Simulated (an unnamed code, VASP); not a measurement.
**Cross-check of B2O3 (Cmc2_1) between VASP and the unnamed code**

One calculation is typed for both programs; each brings its own data sets. How far apart do they land? The cell is taken from a series of runs on this material, whose earlier steps may have relaxed, scaled, displaced or heated it; both programs get it as it stands.

Program: the unnamed code. Level of theory: plane waves, with VASP 6.6.1 beside it; PBE0. Results are calculated unless marked as measured.

## Step 1: Starting point

It takes space group Cmc2_1 (No. 36, orthorhombic). Conventional cell: a = 7.826 Å, b = 4.624 Å, c = 4.134 Å, α = 90.00°, β = 90.00°, γ = 90.00°. B has 4 O at 1.38 to 1.51 Å nearest. O has 2 B at 1.38 Å nearest. Nearest to O lie 3 B at 1.50 to 1.51 Å. Farther neighbours and most contacts between anions are not listed.

## Step 2: unnamed code: single point, PBE0

The unnamed code runs on its default PAW (the set named soft_2) files.

A single point takes one fixed geometry, so differences don't come from the geometry; what else differs is listed under the comparison.

File input.yaml:

```yaml
crystal:
  lattice:
    - [3.91306826, -2.31212515, 0.0]
    - [3.91306826, 2.31212515, 0.0]
    - [0.0, 0.0, 4.13440522]
  atoms:
    - { symbol: B, position: [0.006326, 0.323948, 0.567691] }
    - { symbol: B, position: [0.993674, 0.676052, 0.067691] }
    - { symbol: B, position: [0.323948, 0.006326, 0.067691] }
    - { symbol: B, position: [0.676052, 0.993674, 0.567691] }
    - { symbol: O, position: [0.755186, 0.244814, 0.500011] }
    - { symbol: O, position: [0.244814, 0.755186, 1.1e-05] }
    - { symbol: O, position: [0.920887, 0.660302, 0.418605] }
    - { symbol: O, position: [0.079113, 0.339698, 0.918605] }
    - { symbol: O, position: [0.660302, 0.920887, 0.918605] }
    - { symbol: O, position: [0.339698, 0.079113, 0.418605] }
basis:
  ecutwfc: 420.0
  ecutrho_ratio: 4
  xc_grid: 2
  fft_grid_basis: typed
  precision: f64
kpoints:
  mp_grid: { grid: [2, 2, 2] }
  band_path: { path: [VBM, CBM], npoints: 1 }
hamiltonian:
  xc: pbe0
  pseudopotentials: { kind: paw }
scf:
  max_iter: 60
  occupations: { method: fixed }
output:
  forces: true
checkpoint:
  write: "../host.hyb.run"
  compress: false
  write_wavefunctions: true
  write_every: 100000
```

Launch:

```bash
> dft run input.yaml --threads 32 --pin off --max-ram 131891MiB --backend cuda --events-out ev --progress --plain --runs-dir out
```

Numbers of over 12 decimals in the logs are rounded to 6 here.

Output:

```text
Engine: dft, aarch64-unknown-linux-gnu
Pseudopotentials: kind: paw
Pseudopotential: B, paw, valence charge 3, recommended cutoff 420 eV (normal), B.paw
Pseudopotential: O, paw, valence charge 6, recommended cutoff 420 eV (normal), O.paw
Functional definition: PBE0
  parameter a = 0.25
  parameter kappa = 0.804
  parameter beta = 0.066725
  exchange = (1 - a)*pbe_x(kappa = kappa, mu = beta*pi^2/3) + a*exact_x
  correlation = pbe_c(beta = beta)
davidson cushion auto → on  (no smearing: the cushion is to keep the highest requested band from converging to the state above it; pin scf.eigensolver.cushion to override)
device memory: the entry about to start is reckoned to put 2.3 GiB on a device that reports 183.5 GiB free
GPU FFT provider: cuFFT
GPU libraries: cuBLAS 13.8.1, cuFFT 12.4.0, cuSOLVER 12.3.2
Crystal: 10 atoms, lattice volume = 74.812 Å³
Basis set: ecut = 420 eV, 1467 PW (Γ), exchange–correlation on 64×64×60 points (8 copies of the dense FFT grid, shifted against one another)
Bands: 34, of which v1, the nominal top of the filled ones, is band 24 counted from 1 (23 counted from 0)
Symmetry: 4 space group operations
Space group: Cmc21 (ITA 36), of the structure as read, at distance tolerance 4.2e-5 Å
k-points: 6 of 8
Non-local potential: B, projectors of the file, l = 0: 2, l = 1: 2, l = 2: 1
Non-local potential: O, projectors of the file, l = 0: 2, l = 1: 2, l = 2: 1
PAW form: soft (Blöchl's): semilocal exchange-correlation on the pseudo side does not see the compensation charge
PAW frozen core: B, regenerated for the run's functional, and the local potential with it (the file was generated under x = pbe(κ = 0.804, μ = 0.219515), c = pbe(β = 0.066725))
PAW frozen core: O, regenerated for the run's functional, and the local potential with it (the file was generated under x = pbe(κ = 0.804, μ = 0.219515), c = pbe(β = 0.066725))
PAW one-centre angular grid: B, 110 points (default); XC on 64 Gauss nodes
PAW one-centre angular grid: O, 110 points (default); XC on 64 Gauss nodes
Initial density: superposition of atomic densities (neutral atoms: chi_scale 0, normalization atom), corrected by the library's trained network
Initial wavefunctions: pseudopotential atomic-orbital guess
GPU buffer pool allocated for 30720 grid points (all kernels)
GPU transforms: local potential and band sums: pruned to the plane-wave sphere, on 32×32×27
Functional: x = pbe(κ = 0.804, μ = 0.219515), c = pbe(β = 0.066725), warm-up for x = 0.75 pbe(κ = 0.804, μ = 0.219515) + 0.25 exact, c = pbe(β = 0.066725)
SCF iter   1: F=—  HF=-4036.789035 eV  |Δ(HF+E_count)|=         —  Δρ=5.23e-3  dr2=1.23e-2  Hψ=1013
preconditioner: auto → none  [insulator: Δε(μ)=8.693 eV  Ē_g=19.514 eV  n_scr=20 (ndim 8)  ℏωp=29.7 eV  f_vac=0.041]
SCF iter   2: F=-4036.788803 eV  HF=-4036.789451 eV  |Δ(HF+E_count)|=   4.16e-4  Δρ=2.45e-3  dr2=2.03e-3  Hψ=648
SCF 1 stopped early in 2 iterations: F = -4036.788803 eV  dr2 = 2.03e-3
  greatest PAW one-centre occupation: 0.862 electrons in one spin orbital (limit 2), on the O atom at site 5 (counted from 0), in its partial waves of l = 0
device memory: the entry about to start is reckoned to put 2.9 GiB on a device that reports 183.5 GiB free
GPU FFT provider: cuFFT
GPU libraries: cuBLAS 13.8.1, cuFFT 12.4.0, cuSOLVER 12.3.2
Initial density: handed on by an earlier stage of this run
Initial wavefunctions: those handed on with the density
GPU buffer pool allocated for 30720 grid points (all kernels)
GPU transforms: local potential and band sums: pruned to the plane-wave sphere, on 32×32×27
Functional: x = 0.75 pbe(κ = 0.804, μ = 0.219515) + 0.25 exact, c = pbe(β = 0.066725)
Exchange kernel: α = 0.2500, full range, Wigner–Seitz truncation, v(0) = 2446.1849 eV·Å³, q-mesh 2×2×2, nearest image of the exchange supercell L = 8.27 Å, pair-density grid 24×24×20, without the augmentation charges, whose exchange is taken in its separable form by FFT convolution over the k-point mesh (sized by the pseudopotential files, 27×27×30 at the most), smooth part of the exact exchange by density-matrix con
Frozen-core exchange: fock
SCF iter   1: F=—  HF=-4037.496022 eV  |Δ(HF+E_count)|=         —  Δρ=9.39e-3  dr2=3.69e-2  Hψ=908
preconditioner: auto → none  [insulator: Δε(μ)=11.429 eV  Ē_g=23.085 eV  n_scr=20 (ndim 8)  ℏωp=29.7 eV  f_vac=0.045]
SCF iter   2: F=—  HF=-4037.482920 eV  |Δ(HF+E_count)|=   1.31e-2  Δρ=4.53e-3  dr2=6.65e-3  Hψ=531
SCF iter   3: F=—  HF=-4037.500864 eV  |Δ(HF+E_count)|=   1.79e-2  Δρ=2.03e-3  dr2=2.60e-3  Hψ=574
iter 4 solved again at ethr=1.48e-7 eV; its pass at ethr=5.20e-6 eV (dr2=7.11e-5 eV) is discarded
SCF iter   4: F=—  HF=-4037.500027 eV  |Δ(HF+E_count)|=   8.36e-4  Δρ=3.92e-4  dr2=1.01e-4  Hψ=1066
SCF iter   5: F=—  HF=-4037.500246 eV  |Δ(HF+E_count)|=   2.19e-4  Δρ=1.92e-4  dr2=2.28e-5  Hψ=642
SCF iter   6: F=-4037.500241 eV  HF=-4037.500241 eV  |Δ(HF+E_count)|=   4.96e-6  Δρ=4.39e-5  dr2=2.93e-6  Hψ=475
SCF 2 stopped early in 6 iterations: F = -4037.500241 eV  dr2 = 2.93e-6
  Residual-converged pass: ⟨swp⟩=4.0  Hψ=586  notcnv=0  max |occ|·‖R‖ = 5.7e-6 eV (tolerance 6.7e-6 eV)  dr2=2.84e-6  dr2_onsite=5.50e-8  max |Δocc| = 0.0e0
  greatest PAW one-centre occupation: 0.866 electrons in one spin orbital (limit 2), on the O atom at site 5 (counted from 0), in its partial waves of l = 0
[...]
Frozen-core exchange: fock
SCF iter   1: F=—  HF=-4037.500601 eV  |Δ(HF+E_count)|=         —  Δρ=8.12e-5  dr2=4.26e-6  Hψ=516
preconditioner: auto → none  [insulator: Δε(μ)=11.461 eV  Ē_g=23.070 eV  n_scr=20 (ndim 8)  ℏωp=29.7 eV  f_vac=0.053]
SCF iter   2: F=—  HF=-4037.500600 eV  |Δ(HF+E_count)|=   1.14e-6  Δρ=2.06e-5  dr2=2.41e-7  Hψ=620
SCF iter   3: F=—  HF=-4037.500600 eV  |Δ(HF+E_count)|=   5.34e-7  Δρ=1.49e-5  dr2=1.06e-7  Hψ=688
SCF iter   4: F=-4037.500600 eV  HF=-4037.500600 eV  |Δ(HF+E_count)|=   2.75e-8  Δρ=3.33e-6  dr2=2.97e-9  Hψ=549
SCF 3 converged in 4 iterations: F = -4037.500600 eV  dr2 = 2.97e-9
  Residual-converged pass: ⟨swp⟩=3.2  Hψ=535  notcnv=0  max |occ|·‖R‖ = 7.8e-7 eV (tolerance 9.9e-7 eV)  dr2=3.03e-9  dr2_onsite=3.73e-10  max |Δocc| = 0.0e0
hybrid outer 2: dexx = +7.006e-7 eV, tail = 1.76e-8 eV, Δε = 2.23e-3 eV (about 5.38e-5 eV left of the loop's levels), ΔF = 4.42e-3 eV/Å (tail 4.35e-4)
device memory: the entry about to start is reckoned to put 0.6 GiB on a device that reports 183.5 GiB free
NSCF: frozen V_eff on 52 k-points, pencils in batches of 32, up to order 152
device memory: the entry about to start is reckoned to put 0.6 GiB on a device that reports 183.5 GiB free
NSCF: frozen V_eff on 52 k-points, pencils in batches of 32, up to order 152
device memory: the entry about to start is reckoned to put 0.6 GiB on a device that reports 183.5 GiB free
NSCF: frozen V_eff on 52 k-points, pencils in batches of 32, up to order 152
device memory: the entry about to start is reckoned to put 0.6 GiB on a device that reports 183.5 GiB free
NSCF: frozen V_eff on 52 k-points, pencils in batches of 32, up to order 152
device memory: the entry about to start is reckoned to put 0.6 GiB on a device that reports 183.5 GiB free
NSCF: frozen V_eff on 20 k-points, pencils in batches of 32, up to order 152
device memory: the entry about to start is reckoned to put 0.5 GiB on a device that reports 183.5 GiB free
NSCF: frozen V_eff on 6 k-points
device memory: the entry about to start is reckoned to put 0.5 GiB on a device that reports 183.5 GiB free
NSCF: frozen V_eff on 36 k-points
device memory: the entry about to start is reckoned to put 0.5 GiB on a device that reports 183.5 GiB free
NSCF: frozen V_eff on 11 k-points
device memory: the entry about to start is reckoned to put 0.5 GiB on a device that reports 183.5 GiB free
NSCF: frozen V_eff on 16 k-points
device memory: the entry about to start is reckoned to put 0.4 GiB on a device that reports 183.5 GiB free
NSCF: frozen V_eff on 3 k-points
device memory: the entry about to start is reckoned to put 0.5 GiB on a device that reports 183.5 GiB free
NSCF: frozen V_eff on 11 k-points
device memory: the entry about to start is reckoned to put 0.5 GiB on a device that reports 183.5 GiB free
NSCF: frozen V_eff on 9 k-points
device memory: the entry about to start is reckoned to put 0.6 GiB on a device that reports 183.5 GiB free
NSCF: frozen V_eff on 20 k-points, pencils in batches of 32, up to order 152
device memory: the entry about to start is reckoned to put 0.4 GiB on a device that reports 183.5 GiB free
NSCF: frozen V_eff on 3 k-points
device memory: the entry about to start is reckoned to put 0.4 GiB on a device that reports 183.5 GiB free
NSCF: frozen V_eff on 2 k-points
hybrid SCF converged: 2 outer / 10 inner (+2 warm-up), last move |dexx| = 7.01e-7 eV, tail = 1.76e-8 eV
Stability not checked: this state was not tested for a lower state beside it, because the functional holds exact exchange (a hybrid, or Hartree-Fock), whose exchange loop this test does not read (fock_operator; see scf.lower_state_search)
Free energy (F): -4037.500600 eV
Frozen-core exchange: fock
Harris-Foulkes:  -4037.500600 eV  (|F-HF|=5.30e-10)
Internal energy: -4037.500600 eV  (E = F + TS)
E sigma→0 (E₀):  -4037.500600 eV
Fermi energy:    4.033911 eV
--- Per-component energies (eV) ---
  E_band       = -219.225008
  E_kinetic    = 1269.805448
  E_local      = -2432.320489  (includes V_loc(G=0)·N_el)
  E_nonlocal   = 327.344744
  E_hartree    = 839.543637
  E_xc         = -441.460656
  E_vxc        = -554.568752  (∫ρ·V_xc dr)
  E_exx        = -161.036785  (= α·E_x^exact, valence–valence)
  E_paw        = -1238.647600  (= ΣΔE_a)
  E_vpaw       = -186.515758  (= ΣTr[D̂ρ^β])
  E_aug_tail   = 0.015374  (compensation charges beyond the density's cutoff)
  E_ewald      = -2200.541296
  E_core_change = -0.202975  (= ΣΔE_core)
  E_smearing   = -0.000000  (= −TS)
  E_closure    = -0.000003  (closes the sum)
  Σ components = -4037.500600   (vs F -4037.500600, Δ=0.00e0)
--- Forces (eV/Å), atoms counted from 1 ---
  atom   1  B     -0.03333398     0.00360042     0.02059584
  atom   2  B      0.03333398    -0.00360042     0.02059584
  atom   3  B     -0.03333398    -0.00360042     0.02059584
  atom   4  B      0.03333398     0.00360042     0.02059584
  atom   5  O     -0.00000000    -0.14293920     0.14399638
  atom   6  O     -0.00000000     0.14293920     0.14399638
  [... 4 more lines of this table ...]
  max |Σ_I F_I| component: 1.68e-6 eV/Å
--- Band table (eV; the first three rows and the last of 6) ---
  k-point 0: bands = ["-19.6542", "-16.5424", "-16.4137", "-16.1884", "-15.2338", "-15.1090", "-6.3329", "-5.9787", "-5.7592", "-4.0837", "-3.5344", "-2.8447", "-1.7803", "-1.7141", "-0.8707", "-0.031
  k-point 1: bands = ["-18.4214", "-18.4214", "-16.2329", "-16.2329", "-15.0797", "-15.0797", "-6.8441", "-6.8441", "-3.2733", "-3.2733", "-3.0972", "-3.0972", "-1.9323", "-1.9323", "-0.5209", "-0.520
  k-point 2: bands = ["-18.6531", "-18.3538", "-15.9860", "-15.9043", "-15.4318", "-15.2964", "-5.5891", "-5.5611", "-4.8820", "-4.4760", "-3.2718", "-2.4983", "-1.7043", "-1.5767", "-0.5766", "-0.235
  k-point 5: bands = ["-18.0073", "-18.0073", "-16.5085", "-16.5085", "-15.6006", "-15.6006", "-5.8805", "-5.8805", "-3.6941", "-3.6941", "-1.8833", "-1.8833", "-1.8579", "-1.8579", "-1.0439", "-1.043
  guard bands above this table: 4 of the run's 34 bands. The solve was not asked for them (output.publish_guard_bands: true or output.eigenvalues: true publishes all)
```

It took 34 s on 1 × NVIDIA GB200 with 32 threads of Arm Neoverse V2, shared host.

Reading the cycles: dr2 is the Hartree energy of the density residual (eV), the measure of convergence; HF is the Harris–Foulkes estimate of the energy, which meets the free energy F at convergence.

[end of part 1 of 2]

[Lines on the potential files, build, host, timing and source positions are cut from VASP's logs without a mark.]

[Logs are printed without paths, hosts, clocks, repeated set-up lines and the standing remarks that a program may print on its own settings, such as how far it seeks lower states.]

[Hosts, paths, dates, database ids (printed as entryN), source tags and the programs' standing remarks are cut or masked in the printed files.]

[VASP runs that did not converge can be left out without a line of their own.]
